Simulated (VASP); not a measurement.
Write the native input for VASP 6.6.1 that does the following.

```yaml
Task: single point
Functional: PBEsol
Potentials_or_basis: VASP PAW PBE potentials, release 64 (Si)
Cutoff: 520 eV
k_mesh: 10 × 10 × 8
Occupations: gaussian, width 0.02 eV
Spin: no spin polarisation
Dipole_correction: no
Further_INCAR_settings: ALGO = Normal; EDIFF = 1e-06; NBANDS = 16
```

The structure of Si lies in POSCAR:

```
Si
1.0
    2.7712554224      2.7712554224      0.0000000000
   -2.7133846218      2.7133846218      0.0000000000
    0.0000000000      0.0000000000      5.3920285116
Si
4
Direct
    0.0000000000      0.5000000000      0.2485739511
    0.0000000000      0.0000000000      0.5014260489
    0.5000000000      0.0000000000      0.7485739511
    0.5000000000      0.5000000000      0.0014260489
```

This cell differs from its parent crystal: uniaxial strain along a: +2.0 %, then relaxed in part.

The input as run:

INCAR

```
ALGO = Normal
EDIFF = 1E-6
ENCUT = 520
GGA = PS
ISIF = 2
ISMEAR = 0
LASPH = True
LCHARG = True
LELF = True
LREAL = False
LVHAR = True
LWAVE = False
NBANDS = 16
NELM = 60
PREC = Accurate
SIGMA = 0.02
```

KPOINTS

```
k-points
0
Gamma
  10 10 8
```

Potentials or basis: VASP PAW PBE potentials, release 64 (Si).

The run is started by

```console
$ cat potpaw_PBE.64/Si/POTCAR > POTCAR
$ mpirun -np 1 vasp_std > vasp.out
```

It gave:

The pressure is -0.9 GPa and the band gap on the k mesh is 0.27 eV.

Caveat: the cell differs from its parent crystal (uniaxial strain along a: +2.0 %, then relaxed in part); the PAW data sets were made with another functional, which shifts forces and pressure a little.

It took 4.3 min on 1 thread of Intel Xeon 8259CL, with other jobs on the host, peak memory 0.29 GiB.
